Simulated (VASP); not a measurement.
# SrIr2 (Fd-3m) in VASP: relaxation of cell and atoms with r2SCAN

Aim: the relaxation of cell and atoms of SrIr2 with r2SCAN.

Program: VASP 6.6.1. These are calculated values, not measurements. Logs are shortened: lines on timing, memory, paths and dates and some standing lists are left out, and cuts for length are marked.

## 1. The cell of the first run

Symmetry: Fd-3m, No. 227, cubic system. The conventional cell has a = 7.700 Å, b = 7.700 Å, c = 7.700 Å, α = 90.00°, β = 90.00°, γ = 90.00°. Sr (site symmetry -43m) has 12 Ir at 3.19 Å and 4 Sr at 3.33 Å within 4.2 Å. Within 3.6 Å of Ir (site symmetry -3m) lie 6 Ir at 2.72 Å and 6 Sr at 3.19 Å.

## 2. Relaxation of cell and atoms, r2SCAN

Contents of POSCAR:

```
SrIr2
1.0
    0.0000000000      3.8500000000      3.8500000000
    3.8500000000      0.0000000000      3.8500000000
    3.8500000000      3.8500000000      0.0000000000
Sr Ir
2 4
Direct
    0.0000000000      0.0000000000      0.0000000000
    0.2500000000      0.2500000000      0.2500000000
    0.6250000000      0.6250000000      0.6250000000
    0.1250000000      0.6250000000      0.6250000000
    0.6250000000      0.6250000000      0.1250000000
    0.6250000000      0.1250000000      0.6250000000
```

Contents of INCAR.step1:

```
PREC = Accurate
ENCUT = 600
ISMEAR = 1
SIGMA = 0.15
LREAL = F
LASPH = T
NELM = 100
GGA = PE
ALGO = Normal
EDIFF = 1E-4
LWAVE = T
LCHARG = F
```

Contents of INCAR.step2:

```
PREC = Accurate
ENCUT = 600
EDIFF = 1E-6
ISMEAR = 1
SIGMA = 0.15
LREAL = F
LASPH = T
NELM = 100
ALGO = Normal
ISIF = 3
LWAVE = F
LCHARG = F
METAGGA = R2SCAN
LMIXTAU = T
IBRION = 2
NSW = 100
EDIFFG = -0.05
ISTART = 1
```

Contents of KPOINTS:

```
regular mesh
0
Gamma
  6 6 6
```

Potentials or basis: VASP PAW PBE potentials, release 64 (Sr_sv, Ir).

Command:

```
$ cat potpaw_PBE.64/Sr_sv/POTCAR potpaw_PBE.64/Ir/POTCAR > POTCAR
$ cp INCAR.step1 INCAR
$ mpirun -np 1 vasp_std > vasp.out
$ cp INCAR.step2 INCAR
$ mpirun -np 1 vasp_std > vasp.out
```

OUTCAR:

```text
PREC = Accurate
   ENCUT = 600
   EDIFF = 1E-6
   ISMEAR = 1
   LREAL = F
   LASPH = T
   NELM = 100
   ISIF = 3
   METAGGA = R2SCAN
   IBRION = 2
   NSW = 100
   EDIFFG = -0.05
   ISTART = 1

 ion  position               nearest neighbor table
   1  0.000  0.000  0.000-   3 3.19   5 3.19   6 3.19   3 3.19   4 3.19   5 3.19   3 3.19   4 3.19
                             6 3.19   4 3.19   5 3.19   6 3.19   2 3.33   2 3.33   2 3.33   2 3.33
   2  0.250  0.250  0.250-   4 3.19   5 3.19   6 3.19   3 3.19   4 3.19   6 3.19   3 3.19   4 3.19
                             5 3.19   3 3.19   5 3.19   6 3.19   1 3.33   1 3.33   1 3.33   1 3.33
   3  0.625  0.625  0.625-   4 2.72   5 2.72   6 2.72   5 2.72   6 2.72   4 2.72   1 3.19   2 3.19
                             1 3.19   2 3.19   1 3.19   2 3.19
   4  0.125  0.625  0.625-   3 2.72   5 2.72   6 2.72   3 2.72   5 2.72   6 2.72   2 3.19   1 3.19
                             1 3.19   2 3.19   2 3.19   1 3.19
   5  0.625  0.625  0.125-   3 2.72   3 2.72   4 2.72   6 2.72   6 2.72   4 2.72   1 3.19   2 3.19
                             1 3.19   2 3.19   1 3.19   2 3.19
   6  0.625  0.125  0.625-   3 2.72   5 2.72   3 2.72   4 2.72   5 2.72   4 2.72   2 3.19   1 3.19
                             2 3.19   2 3.19   1 3.19   1 3.19

  LATTYP: Found a face centered cubic cell.
 ALAT       =     7.7000000000

  Lattice vectors:

 A1 = (   0.0000000000,   3.8500000000,   3.8500000000)
 A2 = (   3.8500000000,   0.0000000000,   3.8500000000)
 A3 = (   3.8500000000,   3.8500000000,   0.0000000000)

Analysis of symmetry for initial positions (statically):
=====================================================================
 Subroutine PRICEL returns:
 Original cell was already a primitive cell.

 Routine SETGRP: Setting up the symmetry group for a
 face centered cubic supercell.

 Subroutine GETGRP returns: Found 48 space group operations
 (whereof 24 operations were pure point group operations)
 out of a pool of 48 trial point group operations.

The static configuration has the point symmetry T_d .
 The point group associated with its full space group is O_h .

Analysis of symmetry for dynamics (positions and initial velocities):
=====================================================================
 Subroutine PRICEL returns:
 Original cell was already a primitive cell.

 Routine SETGRP: Setting up the symmetry group for a
 face centered cubic supercell.

 Subroutine GETGRP returns: Found 48 space group operations
 (whereof 24 operations were pure point group operations)
 out of a pool of 48 trial point group operations.

The dynamic configuration has the point symmetry T_d .
 The point group associated with its full space group is O_h .

 Subroutine INISYM returns: Found 48 space group operations
 (whereof 24 operations are pure point group operations),
 and found     1 'primitive' translations

----------------------------------------------------------------------------------------

                                     Primitive cell

  volume of cell :     114.1333

  direct lattice vectors                    reciprocal lattice vectors
     0.000000000  3.850000000  3.850000000    -0.129870130  0.129870130  0.129870130
     3.850000000  0.000000000  3.850000000     0.129870130 -0.129870130  0.129870130
     3.850000000  3.850000000  0.000000000     0.129870130  0.129870130 -0.129870130

  length of vectors
     5.444722215  5.444722215  5.444722215     0.224941663  0.224941663  0.224941663

  position of ions in fractional coordinates (direct lattice)
     0.000000000  0.000000000  0.000000000
     0.250000000  0.250000000  0.250000000
     0.625000000  0.625000000  0.625000000
     0.125000000  0.625000000  0.625000000
     0.625000000  0.625000000  0.125000000
     0.625000000  0.125000000  0.625000000

  ion indices of the primitive-cell ions
   primitive index   ion index
                 1           1
                 2           2
                 3           3
                 4           4
                 5           5
                 6           6

----------------------------------------------------------------------------------------

 KPOINTS: regular mesh

Automatic generation of k-mesh.
 Grid dimensions read from file:
 generate k-points for:    6    6    6

 Generating k-lattice:

  Cartesian coordinates                     Fractional coordinates (reciprocal lattice)
    -0.021645022  0.021645022  0.021645022     0.166666667  0.000000000  0.000000000
     0.021645022 -0.021645022  0.021645022     0.000000000  0.166666667  0.000000000
     0.021645022  0.021645022 -0.021645022     0.000000000  0.000000000  0.166666667

  Length of vectors
     0.037490277  0.037490277  0.037490277

  Shift w.r.t. Gamma in fractional coordinates (k-lattice)
     0.000000000  0.000000000  0.000000000

 Subroutine IBZKPT returns following result:
 ===========================================

 Found     16 irreducible k-points:

 Following reciprocal coordinates:
            Coordinates               Weight
  0.000000  0.000000  0.000000      1.000000
  0.166667  0.000000  0.000000      8.000000
  0.333333  0.000000  0.000000      8.000000
  0.500000  0.000000  0.000000      4.000000
  0.166667  0.166667  0.000000      6.000000
  0.333333  0.166667  0.000000     24.000000
[... 8 lines left out ...]
 -0.333333  0.333333  0.166667     24.000000
 -0.333333  0.500000  0.166667     12.000000
   k-points           NKPTS =     16   k-points in BZ     NKDIM =     16   number of bands    NBANDS=     33
   number of dos      NEDOS =    301   number of ions     NIONS =      6
   total plane-waves  NPLWV = 110592
   dimension x,y,z NGX =    48 NGY =   48 NGZ =   48
   dimension x,y,z NGXF=    96 NGYF=   96 NGZF=   96
   ions per type =               2   4
   NGX,Y,Z   is equivalent  to a cutoff of  14.66, 14.66, 14.66 a.u.
   NGXF,Y,Z  is equivalent  to a cutoff of  29.31, 29.31, 29.31 a.u.
 SYSTEM =  unknown system
   PREC   = accura    normal or accurate (medium, high low for compatibility)
   ISTART =      1    job   : 0-new  1-cont  2-samecut
   ICHARG =      0    charge: 1-file 2-atom 10-const
   ISPIN  =      1    spin polarized calculation?
   LNONCOLLINEAR =      F non collinear calculations
   LSORBIT =      F    spin-orbit coupling
   LASPH  =      T    aspherical Exc in radial PAW
   ENCUT  =  600.0 eV  44.10 Ry    6.64 a.u.  10.87 10.87 10.87*2*pi/ulx,y,z
   NELM   =    100;   NELMIN=  2; NELMDL=  0     # of ELM steps
   EDIFF  = 0.1E-05   stopping-criterion for ELM
   LREAL  =      F    real-space projection
   EDIFFG = -.5E-01   stopping-criterion for IOM
   NSW    =    100    number of steps for IOM
   IBRION =      2    ionic relax: 0-MD 1-quasi-New 2-CG
   NFREE  =      1    steps in history (QN), initial steepest desc. (CG)
   ISIF   =      3    stress and relaxation
   ISYM   =      2    0-nonsym 1-usesym 2-fastsym
   POTIM  = 0.5000    time-step for ionic-motion
   TEBEG  =    0.0;   TEEND  =   0.0 temperature during run
   PSTRESS=    0.0 pullay stress
   NELECT =      56.0000    total number of electrons
   NUPDOWN=      -1.0000    fix difference up-down
   EMIN   =  10.00;   EMAX   =-10.00  energy-range for DOS
   EFERMI =   0.00;   METHOD = LEGACY
   ISMEAR =     1;   SIGMA  =   0.15  broadening in eV -4-tet -1-fermi 0-gaus
   EFERMI_NEDOS =   21; number of points for ismear=-14 and -15
   IALGO  =     38    algorithm
   IMIX   =      4    mixing-type and parameters
     AMIX     =   0.40;   BMIX     =  1.00
     AMIX_MAG =   1.60;   BMIX_MAG =  1.00
  volume/ion in A,a.u.               =      19.02       128.37
  Fermi-wavevector in a.u.,A,eV,Ry     =   1.291220  2.440051 22.684287  1.667248
  Thomas-Fermi vector in A             =   2.423003
   LORBIT       =      0    0 simple, 1 ext, 2 COOP (PROOUT), +10 PAW based schemes
   METAGGA = R2SCAN    functional components
   LHFCALC =     F    Hartree Fock is set to
   AEXX    =    0.0000 exact exchange contribution
   IVDW    =     0    specifies the selected vdW correction
   LEPSILON=     F    determine dielectric tensor
   LRPA    =     F    only Hartree local field effects (RPA)
 conjugate gradient relaxation of ions
 non-spin polarized calculation
 Methfessel and Paxton  Order N= 1 SIGMA  =   0.15
  energy-cutoff  :      600.00
  volume of cell :      114.13
 maximum number of plane-waves:      3839
 NGX is ok and might be reduce to    48
   NGX = 21   NGY = 21   NGZ = 21

--------------------------------------- Ionic step        1  -------------------------------------------

 number of electron      55.9999998 magnetization

 Free energy of the ion-electron system (eV)
  ---------------------------------------------------
  ext. energy  EPLUGINS =         0.00000000
  ---------------------------------------------------
  free energy    TOTEN  =      -241.71803920 eV

  energy without entropy =     -241.71339125  energy(sigma->0) =     -241.71648988

------------------------ aborting loop because EDIFF is reached ----------------------------------------

  FORCE on cell =-STRESS in cart. coord.  units (eV):
  Direction    XX          YY          ZZ          XY          YZ          ZX
  --------------------------------------------------------------------------------------
  -------------------------------------------------------------------------------------
  Total        0.4476681      0.4476681      0.4476681     -0.0000000     -0.0000000     -0.0000000
  in kB        6.2842657      6.2842657      6.2842657     -0.0000000     -0.0000000     -0.0000000
  external PRESSURE =       6.2842657 kB  Pullay stress =       0.0000000 kB
[... 65 lines left out ...]
  energy  without entropy=     -241.7113277500  energy(sigma->0) =     -241.71447090

--------------------------------------- Ionic step        3  -------------------------------------------

 number of electron      55.9999999 magnetization

 Free energy of the ion-electron system (eV)
  ---------------------------------------------------
  ext. energy  EPLUGINS =         0.00000000
  ---------------------------------------------------
  free energy    TOTEN  =      -241.71886209 eV

  energy without entropy =     -241.71419039  energy(sigma->0) =     -241.71730486

 E-fermi :   5.9259     XC(G=0): -12.7085

 val. band max:        5.9106750226   @ k =   0.3333   0.1667   0.0000
 cond. band min:       5.9376069722   @ k =   0.5000   0.0000   0.0000
 fundamental gap:      0.0269319496
 Fermi energy:         5.9258857676

 k-point     1 :       0.0000    0.0000    0.0000
  band No.  band energies     occupation
      1     -29.6447      2.00000
      2     -29.4394      2.00000
      3     -11.3966      2.00000
      4     -11.3966      2.00000
      5     -11.3966      2.00000
      6     -10.8812      2.00000
[... 598 lines left out ...]
  FREE ENERGIE OF THE ION-ELECTRON SYSTEM (eV)
  ---------------------------------------------------
  free  energy   TOTEN  =      -241.7188620893 eV

  energy  without entropy=     -241.7141903946  energy(sigma->0) =     -241.71730486

 reached required accuracy - stopping structural energy minimisation
```

Run time: 24 min. Hardware: 1 thread of Oxide Virtual Turin-like, shared host; peak memory 0.36 GiB.

Results:

```
Free energy                           : -241.7189 eV
Relaxed volume                        : 19.09 Å³/atom
Relaxed cell                          : a = 5.452 Å, b = 5.452 Å, c = 5.452 Å, α = 60.00°, β = 60.00°, γ = 60.00°
Space group after relaxing (to 0.1 Å) : Fd-3m (No. 227)
Energy gained by relaxing             : 0.1 meV/atom
Ionic steps                           : 3
Pressure after relaxing               : 0.0 GPa
Band gap on the k mesh                : zero (bands 28 and 29 overlap by 1.18 eV)
```

Step by step:
| step | energy change (eV) | largest force (eV/Å) | pressure (GPa) | volume (Å³) |
| --- | --- | --- | --- | --- |
| 1 | 0.0000 | 0.0000 | 0.63 | 114.13 |
| 2 | 0.0020 | 0.0000 | -1.09 | 115.37 |
| 3 | -0.0008 | 0.0000 | 0.01 | 114.56 |

Final structure:
```cif
data_structure
_symmetry_space_group_name_H-M 'P 1'
_symmetry_Int_Tables_number 1
_cell_length_a 5.4515
_cell_length_b 5.4515
_cell_length_c 5.4515
_cell_angle_alpha 60.000
_cell_angle_beta 60.000
_cell_angle_gamma 60.000
_cell_volume 114.56
loop_
_atom_site_label
_atom_site_type_symbol
_atom_site_fract_x
_atom_site_fract_y
_atom_site_fract_z
_atom_site_occupancy
Sr1 Sr 0.00000 0.00000 0.00000 1
Sr2 Sr 0.25000 0.25000 0.25000 1
Ir1 Ir 0.62500 0.62500 0.62500 1
Ir2 Ir 0.12500 0.62500 0.62500 1
Ir3 Ir 0.62500 0.62500 0.12500 1
Ir4 Ir 0.62500 0.12500 0.62500 1
```

Caveat: the PAW data sets were made with another functional, which shifts forces and pressure a little; spin-orbit coupling is left out, which moves the levels of the heavy elements.
